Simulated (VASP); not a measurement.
A run of VASP 6.6.1:

File POSCAR:

```
TiZn
1.0
    3.0527540000      0.0005340000      0.0155180000
    0.0005340000      3.1477690000      0.0115960000
    0.0155180000      0.0115960000      3.1721210000
Zn Ti
1 1
Direct
    0.0000000000      0.0000000000      0.0000000000
    0.5000000000      0.5000000000      0.5000000000
```

Contents of INCAR.step1:

```
SYSTEM = TiZn
PREC = Accurate
ENCUT = 600
EDIFF = 1E-8
ISMEAR = 1
SIGMA = 0.2
LREAL = .False.
LASPH = .True.
NELM = 60
ALGO = Normal
ISIF = 3
LWAVE = .False.
LCHARG = .False.
GGA = B5
ALDAX = 1.0
AGGAX = 1.0
AGGAC = 1.0
ALDAC = 0.0
IVDW = 11
VDW_S6 = 1.0
VDW_S8 = 1.682
VDW_SR = 1.094
VDW_SR8 = 1.0
IBRION = 2
NSW = 40
EDIFFG = -0.002
```

The input INCAR.step2:

```
SYSTEM = TiZn
PREC = Accurate
ENCUT = 600
EDIFF = 1E-8
ISMEAR = 1
SIGMA = 0.2
LREAL = .False.
LASPH = .True.
NELM = 60
ALGO = Normal
ISIF = 3
LWAVE = .False.
LCHARG = .False.
GGA = B5
ALDAX = 1.0
AGGAX = 1.0
AGGAC = 1.0
ALDAC = 0.0
IVDW = 11
VDW_S6 = 1.0
VDW_S8 = 1.682
VDW_SR = 1.094
VDW_SR8 = 1.0
IBRION = 6
NFREE = 2
POTIM = 0.015
NSW = 1
```

Contents of KPOINTS:

```
Automatic mesh
0
Gamma
  7 7 7
  0 0 0
```

Potentials or basis: VASP PAW PBE potentials, release 64 (Zn, Ti_pv).

Launch:

```sh
$ cat potpaw_PBE.64/Zn/POTCAR potpaw_PBE.64/Ti_pv/POTCAR > POTCAR
$ cp INCAR.step1 INCAR
$ mpirun -np 1 vasp_std > vasp.out
$ cp CONTCAR POSCAR
$ cp INCAR.step2 INCAR
$ mpirun -np 1 vasp_std > vasp.out
```

Hardware: 1 thread of Intel(R) Xeon(R) Platinum 8488C (Sapphire Rapids), with other jobs on the host.

Problem. How long does it take, and how much memory?

Solution. Run time: 23 min on 1 thread of Intel(R) Xeon(R) Platinum 8488C (Sapphire Rapids), with other jobs on the host, peak memory 0.31 GiB. 
